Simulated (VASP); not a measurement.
# LiMg2 (P-62m) in VASP: further runs

One crystal, LiMg2, is run at these levels: BLYP+D3(BJ), PBEsol+D3(BJ), PBEsol; tasks: single point, relaxation of cell and atoms.

All numbers are computed with VASP 6.6.1; they aren't measurements. Logs are shortened: lines on timing, memory, paths and dates and some standing lists are left out, and cuts for length are marked.

### Step 1. The crystal as given

It takes space group P-62m (No. 189, hexagonal). Conventional cell: a = 5.219 Å, b = 5.219 Å, c = 4.806 Å, α = 90.00°, β = 90.00°, γ = 120.00°. Li (site symmetry -6) has 9 Mg at 2.95 to 3.01 Å and 3 Li at 3.01 Å as nearest neighbours. Mg (site symmetry m2m) has 4 Li at 2.95 Å and 8 Mg at 2.97 to 3.09 Å as nearest neighbours. Mg (site symmetry -62m) has 6 Mg at 2.99 Å and 6 Li at 3.01 Å as nearest neighbours.

The cell comes from a database or a generator and needn't be the stable form of this composition.

### Step 2. Single point, BLYP+D3(BJ)

INCAR

```
  PREC = Accurate
  ENCUT = 520
  EDIFF = 1E-7
  ISMEAR = -1
  SIGMA = 0.1
  LREAL = F
  LASPH = T
  NELM = 60
  ALGO = Normal
  ISIF = 2
  LWAVE = F
  LCHARG = F
  GGA = B5
  ALDAX = 1.0
  AGGAX = 1.0
  AGGAC = 1.0
  ALDAC = 0.0
  IVDW = 12
  VDW_S6 = 1.0
  VDW_S8 = 2.6996
  VDW_A1 = 0.4298
  VDW_A2 = 4.2359
  NBANDS = 16
```

KPOINTS

```
Automatic mesh
0
Gamma
  6 6 5
```

POSCAR

```
LiMg2
1.0
    5.2190099516      0.0000000000      0.0000000000
   -2.6095049758      4.5197952007      0.0000000000
    0.0000000000      0.0000000000      4.8062810262
Li Mg
2 4
Direct
    0.6666666667      0.3333333333      0.5000000000
    0.3333333333      0.6666666667      0.5000000000
    0.6577830317      0.0000000000      0.0000000000
    0.3422169683      0.3422169683      0.0000000000
    0.0000000000      0.6577830317      0.0000000000
    0.0000000000      0.0000000000      0.5000000000
```

Potentials or basis: VASP PAW PBE potentials, release 64 (Li_sv, Mg).

The run is started by

```sh
> cat potpaw_PBE.64/Li_sv/POTCAR potpaw_PBE.64/Mg/POTCAR > POTCAR
> mpirun -np 1 vasp_std > vasp.out
```

OUTCAR:

```text
PREC = Accurate
   ENCUT = 520
   EDIFF = 1E-7
   ISMEAR = -1
   LREAL = F
   LASPH = T
   NELM = 60
   ISIF = 2
   GGA = B5
   IVDW = 12
 IVDW          = 12

 ion  position               nearest neighbor table
   1  0.667  0.333  0.500-   3 2.95   3 2.95   5 2.95   5 2.95   4 2.95   4 2.95   6 3.01   6 3.01
                             6 3.01
   2  0.333  0.667  0.500-   5 2.95   5 2.95   3 2.95   3 2.95   4 2.95   4 2.95   6 3.01   6 3.01
                             6 3.01
   3  0.658  0.000  0.000-   1 2.95   1 2.95   2 2.95   2 2.95   4 2.97   5 2.97   4 2.97   5 2.97
                             6 2.99   6 2.99   4 3.09   5 3.09
   4  0.342  0.342  0.000-   1 2.95   1 2.95   2 2.95   2 2.95   5 2.97   5 2.97   3 2.97   3 2.97
                             6 2.99   6 2.99   3 3.09   5 3.09
   5  0.000  0.658  0.000-   2 2.95   2 2.95   1 2.95   1 2.95   4 2.97   4 2.97   3 2.97   3 2.97
                             6 2.99   6 2.99   3 3.09   4 3.09
   6  0.000  0.000  0.500-   3 2.99   3 2.99   5 2.99   4 2.99   4 2.99   5 2.99   1 3.01   2 3.01
                             1 3.01   2 3.01   1 3.01   2 3.01

  LATTYP: Found a hexagonal cell.
 ALAT       =     5.2190099516
 C/A-ratio  =     0.9209181570

  Lattice vectors:

 A1 = (   5.2190099516,   0.0000000000,   0.0000000000)
 A2 = (  -2.6095049758,   4.5197952007,   0.0000000000)
 A3 = (   0.0000000000,   0.0000000000,   4.8062810262)

Analysis of symmetry for initial positions (statically):
=====================================================================
 Subroutine PRICEL returns:
 Original cell was already a primitive cell.

 Routine SETGRP: Setting up the symmetry group for a
 hexagonal supercell.

 Subroutine GETGRP returns: Found 12 space group operations
 (whereof 12 operations were pure point group operations)
 out of a pool of 24 trial point group operations.

The static configuration has the point symmetry D_3h.

Analysis of symmetry for dynamics (positions and initial velocities):
=====================================================================
 Subroutine PRICEL returns:
 Original cell was already a primitive cell.

 Routine SETGRP: Setting up the symmetry group for a
 hexagonal supercell.

 Subroutine GETGRP returns: Found 12 space group operations
 (whereof 12 operations were pure point group operations)
 out of a pool of 24 trial point group operations.

The dynamic configuration has the point symmetry D_3h.

 Subroutine INISYM returns: Found 12 space group operations
 (whereof 12 operations are pure point group operations),
 and found     1 'primitive' translations

----------------------------------------------------------------------------------------

                                     Primitive cell

  volume of cell :     113.3747

  direct lattice vectors                    reciprocal lattice vectors
     5.219009952  0.000000000  0.000000000     0.191607222  0.110624481  0.000000000
    -2.609504976  4.519795201  0.000000000     0.000000000  0.221248963  0.000000000
     0.000000000  0.000000000  4.806281026     0.000000000  0.000000000  0.208061076

  length of vectors
     5.219009952  5.219009952  4.806281026     0.221248963  0.221248963  0.208061076

  position of ions in fractional coordinates (direct lattice)
     0.666666667  0.333333333  0.500000000
     0.333333333  0.666666667  0.500000000
     0.657783032  0.000000000  0.000000000
     0.342216968  0.342216968  0.000000000
     0.000000000  0.657783032  0.000000000
     0.000000000  0.000000000  0.500000000

  ion indices of the primitive-cell ions
   primitive index   ion index
                 1           1
                 2           2
                 3           3
                 4           4
                 5           5
                 6           6

----------------------------------------------------------------------------------------

 KPOINTS: Automatic mesh

Automatic generation of k-mesh.
 Grid dimensions read from file:
 generate k-points for:    6    6    5

 Generating k-lattice:

  Cartesian coordinates                     Fractional coordinates (reciprocal lattice)
     0.031934537  0.018437414  0.000000000     0.166666667 -0.000000000  0.000000000
     0.000000000  0.036874827  0.000000000     0.000000000  0.166666667  0.000000000
     0.000000000  0.000000000  0.041612215     0.000000000  0.000000000  0.200000000

  Length of vectors
     0.036874827  0.036874827  0.041612215

  Shift w.r.t. Gamma in fractional coordinates (k-lattice)
     0.000000000  0.000000000  0.000000000

 Subroutine IBZKPT returns following result:
 ===========================================

 Found     21 irreducible k-points:

 Following reciprocal coordinates:
            Coordinates               Weight
  0.000000  0.000000  0.000000      1.000000
  0.166667  0.000000  0.000000      6.000000
  0.333333 -0.000000  0.000000      6.000000
  0.500000  0.000000  0.000000      3.000000
  0.166667  0.166667  0.000000      6.000000
  0.333333  0.166667  0.000000     12.000000
[... 13 lines left out ...]
  0.333333  0.166667  0.400000     24.000000
  0.333333  0.333333  0.400000      4.000000
   k-points           NKPTS =     21   k-points in BZ     NKDIM =     21   number of bands    NBANDS=     16
   number of dos      NEDOS =    301   number of ions     NIONS =      6
   total plane-waves  NPLWV =  57600
   dimension x,y,z NGX =    40 NGY =   40 NGZ =   36
   dimension x,y,z NGXF=    80 NGYF=   80 NGZF=   72
   ions per type =               2   4
   NGX,Y,Z   is equivalent  to a cutoff of  12.74, 12.74, 12.45 a.u.
   NGXF,Y,Z  is equivalent  to a cutoff of  25.48, 25.48, 24.90 a.u.
 SYSTEM =  unknown system
   PREC   = accura    normal or accurate (medium, high low for compatibility)
   ISTART =      0    job   : 0-new  1-cont  2-samecut
   ICHARG =      2    charge: 1-file 2-atom 10-const
   ISPIN  =      1    spin polarized calculation?
   LNONCOLLINEAR =      F non collinear calculations
   LSORBIT =      F    spin-orbit coupling
   LASPH  =      T    aspherical Exc in radial PAW
   ENCUT  =  520.0 eV  38.22 Ry    6.18 a.u.   9.70  9.70  8.94*2*pi/ulx,y,z
   NELM   =     60;   NELMIN=  2; NELMDL= -5     # of ELM steps
   EDIFF  = 0.1E-06   stopping-criterion for ELM
   LREAL  =      F    real-space projection
   EDIFFG = 0.1E-05   stopping-criterion for IOM
   NSW    =      0    number of steps for IOM
   IBRION =     -1    ionic relax: 0-MD 1-quasi-New 2-CG
   NFREE  =      0    steps in history (QN), initial steepest desc. (CG)
   ISIF   =      2    stress and relaxation
   ISYM   =      2    0-nonsym 1-usesym 2-fastsym
   POTIM  = 0.5000    time-step for ionic-motion
   TEBEG  =    0.0;   TEEND  =   0.0 temperature during run
   PSTRESS=    0.0 pullay stress
   NELECT =      14.0000    total number of electrons
   NUPDOWN=      -1.0000    fix difference up-down
   EMIN   =  10.00;   EMAX   =-10.00  energy-range for DOS
   EFERMI =   0.00;   METHOD = LEGACY
   ISMEAR =    -1;   SIGMA  =   0.10  broadening in eV -4-tet -1-fermi 0-gaus
   EFERMI_NEDOS =   21; number of points for ismear=-14 and -15
   IALGO  =     38    algorithm
   IMIX   =      4    mixing-type and parameters
     AMIX     =   0.40;   BMIX     =  1.00
     AMIX_MAG =   1.60;   BMIX_MAG =  1.00
  volume/ion in A,a.u.               =      18.90       127.52
  Fermi-wavevector in a.u.,A,eV,Ry     =   0.815228  1.540557  9.042376  0.664596
  Thomas-Fermi vector in A             =   1.925277
   LORBIT       =      0    0 simple, 1 ext, 2 COOP (PROOUT), +10 PAW based schemes
   GGA     = B5    functional components
   LHFCALC =     F    Hartree Fock is set to
   AEXX    =    0.0000 exact exchange contribution
   IVDW    =    12    specifies the selected vdW correction
   LEPSILON=     F    determine dielectric tensor
   LRPA    =     F    only Hartree local field effects (RPA)
 non-spin polarized calculation
  energy-cutoff  :      520.00
  volume of cell :      113.37
 maximum number of plane-waves:      3068
 NGX is ok and might be reduce to    40
   NGX = 19   NGY = 19   NGZ = 17

 number of electron      13.9999993 magnetization

 Free energy of the ion-electron system (eV)
  ---------------------------------------------------
  ext. energy  EPLUGINS =         0.00000000
  ---------------------------------------------------
  free energy    TOTEN  =        -6.20418254 eV

  energy without entropy =       -6.13814648  energy(sigma->0) =       -6.17116451

 E-fermi :   3.0952     XC(G=0):  -8.0941

 val. band max:        2.9890295218   @ k =   0.0000   0.0000   0.0000
 cond. band min:       3.2228621265   @ k =   0.1667   0.0000   0.4000
 fundamental gap:      0.2338326047
 Fermi energy:         3.0951696675

 k-point     1 :       0.0000    0.0000    0.0000
  band No.  band energies     occupation
      1     -43.8382      2.00000
      2     -43.8276      2.00000
      3      -3.5105      2.00000
      4       1.9618      1.99998
      5       2.8210      1.87889
      6       2.9890      1.48592
[... 8 lines left out ...]
     15       8.6901      0.00000
     16       8.8468      0.00000

 k-point     2 :       0.1667    0.0000    0.0000
  band No.  band energies     occupation
      1     -43.8376      2.00000
      2     -43.8282      2.00000
      3      -3.3206      2.00000
      4       1.2013      2.00000
      5       2.1492      1.99984
      6       2.1689      1.99981
[... 8 lines left out ...]
     15       8.3353      0.00000
     16       8.5188      0.00000

 k-point     3 :       0.3333   -0.0000    0.0000
  band No.  band energies     occupation
      1     -43.8360      2.00000
      2     -43.8298      2.00000
      3      -2.7616      2.00000
      4      -0.4168      2.00000
      5       1.5945      2.00000
      6       2.0368      1.99995
[... 8 lines left out ...]
     15       7.9938      0.00000
     16       8.3697      0.00000

 k-point     4 :       0.5000    0.0000    0.0000
  band No.  band energies     occupation
      1     -43.8347      2.00000
      2     -43.8311      2.00000
      3      -2.0739      2.00000
      4      -1.4630      2.00000
      5       1.4014      2.00000
      6       1.8701      1.99999
[... 8 lines left out ...]
     15       8.1801      0.00000
     16       8.9041      0.00000

 k-point     5 :       0.1667    0.1667    0.0000
  band No.  band energies     occupation
      1     -43.8364      2.00000
      2     -43.8294      2.00000
      3      -2.9452      2.00000
      4       0.3252      2.00000
      5       0.7084      2.00000
      6       2.5241      1.99340
[... 8 lines left out ...]
     15       8.4014      0.00000
     16       9.1449      0.00000

 k-point     6 :       0.3333    0.1667    0.0000
  band No.  band energies     occupation
      1     -43.8347      2.00000
      2     -43.8311      2.00000
      3      -2.2346      2.00000
      4      -0.9534      2.00000
      5       0.1940      2.00000
      6       3.2722      0.29096
[... 8 lines left out ...]
     15       8.9861      0.00000
     16       9.3649      0.00000
[... 210 lines left out ...]
 k-point    18 :       0.5000    0.0000    0.4000
  band No.  band energies     occupation
      1     -43.8347      2.00000
      2     -43.8311      2.00000
      3      -1.1468      2.00000
      4      -0.8839      2.00000
      5       0.2586      2.00000
      6       1.2165      2.00000
[... 8 lines left out ...]
     15       9.7475      0.00000
     16      10.1616      0.00000

 k-point    19 :       0.1667    0.1667    0.4000
  band No.  band energies     occupation
      1     -43.8364      2.00000
      2     -43.8294      2.00000
      3      -2.1849      2.00000
      4      -0.4348      2.00000
      5       1.2459      2.00000
      6       1.3937      2.00000
[... 8 lines left out ...]
     15       8.7412      0.00000
     16       9.4414      0.00000

 k-point    20 :       0.3333    0.1667    0.4000
  band No.  band energies     occupation
      1     -43.8347      2.00000
      2     -43.8311      2.00000
      3      -1.4143      2.00000
      4      -0.2958      2.00000
      5       0.2268      2.00000
      6       0.9718      2.00000
[... 8 lines left out ...]
     15       9.7717      0.00000
     16      10.4350      0.00000

 k-point    21 :       0.3333    0.3333    0.4000
  band No.  band energies     occupation
      1     -43.8329      2.00000
      2     -43.8329      2.00000
      3      -0.7081      2.00000
      4      -0.3014      2.00000
      5      -0.3014      2.00000
      6       0.6023      2.00000
[... 8 lines left out ...]
     15      10.4301      0.00000
     16      10.6062      0.00000

------------------------ aborting loop because EDIFF is reached ----------------------------------------

 Edisp (eV)   -3.86027

 E8    (eV) :    -2.8260

  FORCE on cell =-STRESS in cart. coord.  units (eV):
  Direction    XX          YY          ZZ          XY          YZ          ZX
  --------------------------------------------------------------------------------------
  -------------------------------------------------------------------------------------
  Total      -0.00768    -0.00768     0.00805     0.00000    -0.00000     0.00000
  in kB      -0.10856    -0.10856     0.11381     0.00000    -0.00000     0.00000
  external pressure =       -0.03 kB  Pullay stress =        0.00 kB

 VOLUME and BASIS-vectors are now :
 -----------------------------------------------------------------------------
  energy-cutoff  :      520.00
  volume of cell :      113.37
      direct lattice vectors                 reciprocal lattice vectors
     5.219009952  0.000000000  0.000000000     0.191607222  0.110624481  0.000000000
    -2.609504976  4.519795201  0.000000000     0.000000000  0.221248963  0.000000000
     0.000000000  0.000000000  4.806281026     0.000000000  0.000000000  0.208061076

 POSITION                                       TOTAL-FORCE (eV/Angst)
 -----------------------------------------------------------------------------------
      2.60950      1.50660      2.40314         0.000000      0.000000      0.000000
     -0.00000      3.01320      2.40314        -0.000000      0.000000      0.000000
      3.43298      0.00000      0.00000         0.003849      0.000000     -0.000000
      0.89302      1.54675      0.00000        -0.001924     -0.003333      0.000000
     -1.71649      2.97304      0.00000        -0.001924      0.003333     -0.000000
      0.00000      0.00000      2.40314         0.000000      0.000000      0.000000
 -----------------------------------------------------------------------------------
    total drift:                                0.000000      0.000000     -0.000000

  FREE ENERGIE OF THE ION-ELECTRON SYSTEM (eV)
  ---------------------------------------------------
  free  energy   TOTEN  =       -10.0644520732 eV

  energy  without entropy=       -9.9984160163  energy(sigma->0) =      -10.03143404
```

Run time: 33 s. Hardware: 1 thread of Intel Xeon 6975P-C (Granite Rapids), shared host; peak memory 0.23 GiB.

Results:

```yaml
Free_energy: -10.0645 eV
Largest_force: 0.004 eV/Å
Band_gap_on_the_k_mesh: none (metal or under the smearing width)
Dispersion_energy_per_atom: -0.643 eV
```

Forces in eV/Å, atoms in the order of the input:
```
Li   0.000  0.000  0.000
Li   0.000  0.000  0.000
Mg   0.004  0.000  0.000
Mg  -0.002 -0.003  0.000
Mg  -0.002  0.003  0.000
Mg   0.000  0.000  0.000
```

Levels at points of the mesh, in eV from the Fermi level:
| k point | band 5 | band 6 | band 7 | band 8 | band 9 | band 10 |
| --- | --- | --- | --- | --- | --- | --- |
| (0.00, 0.00, 0.00) | -0.27 | -0.11 | -0.11 | 0.25 | 0.25 | 0.65 |
| (0.50, 0.00, 0.00) | -1.69 | -1.23 | 0.50 | 0.61 | 1.45 | 1.98 |

Caveat: the cutoff is under 1.25 times the usual one of these potentials, so pressure, stress and relaxed cells hold a basis-set (Pulay) error; the PAW data sets were made with another functional, which shifts forces and pressure a little; pairwise dispersion overbinds metals, which lowers pressure and volume.

### Step 3. Single point, PBEsol+D3(BJ)

This run uses another cell than the first one, of 20.05 Å³/atom, 1.061 times its volume.

INCAR

```
SYSTEM = LiMg2
PREC = Accurate
ENCUT = 520
EDIFF = 1E-6
ISMEAR = -1
SIGMA = 0.1
LREAL = .False.
LASPH = .True.
NELM = 60
ALGO = Normal
ISIF = 2
LWAVE = .False.
LCHARG = .False.
GGA = PS
IVDW = 12
NBANDS = 16
```

KPOINTS

```
Automatic mesh
0
Gamma
  6 6 5
  0 0 0
```

POSCAR

```
LiMg2
1.0
    5.3136361490      0.0000000000      0.0000000000
   -2.6568180745      4.6017438915      0.0000000000
    0.0000000000      0.0000000000      4.9199027295
Li Mg
2 4
Direct
    0.6666666667      0.3333333333      0.5000000000
    0.3333333333      0.6666666667      0.5000000000
    0.6597311779      0.0000000000      0.0000000000
    0.3402688221      0.3402688221      0.0000000000
    0.0000000000      0.6597311779      0.0000000000
    0.0000000000      0.0000000000      0.5000000000
```

Potentials or basis: VASP PAW PBE potentials, release 64 (Li_sv, Mg).

The run is started by

```sh
> cat potpaw_PBE.64/Li_sv/POTCAR potpaw_PBE.64/Mg/POTCAR > POTCAR
> mpirun -np 1 vasp_std > vasp.out
```

Wall time 18 s (1 thread of Intel Xeon 6975P-C (Granite Rapids), shared host); peak memory 0.25 GiB.

It converged, with:

| Item | Value |
| --- | --- |
| Free energy | -12.4749 eV |
| Band gap on the k mesh | none (metal or under the smearing width) |
| Dispersion energy per atom | -0.244 eV |

Levels at points of the mesh, in eV from the Fermi level:
| k point | band 4 | band 5 | band 6 | band 7 | band 8 | band 9 | band 10 | band 11 |
| --- | --- | --- | --- | --- | --- | --- | --- | --- |
| (0.00, 0.00, 0.00) | -1.12 | -0.26 | -0.12 | -0.12 | 0.29 | 0.29 | 0.68 | 0.69 |
| (0.50, 0.00, 0.00) | -4.41 | -1.64 | -1.16 | 0.45 | 0.58 | 1.34 | 1.88 | 3.50 |

Caveat: the cutoff is under 1.25 times the usual one of these potentials, so pressure, stress and relaxed cells hold a basis-set (Pulay) error; the PAW data sets were made with another functional, which shifts forces and pressure a little; pairwise dispersion overbinds metals, which lowers pressure and volume.

[end of part 1 of 2]
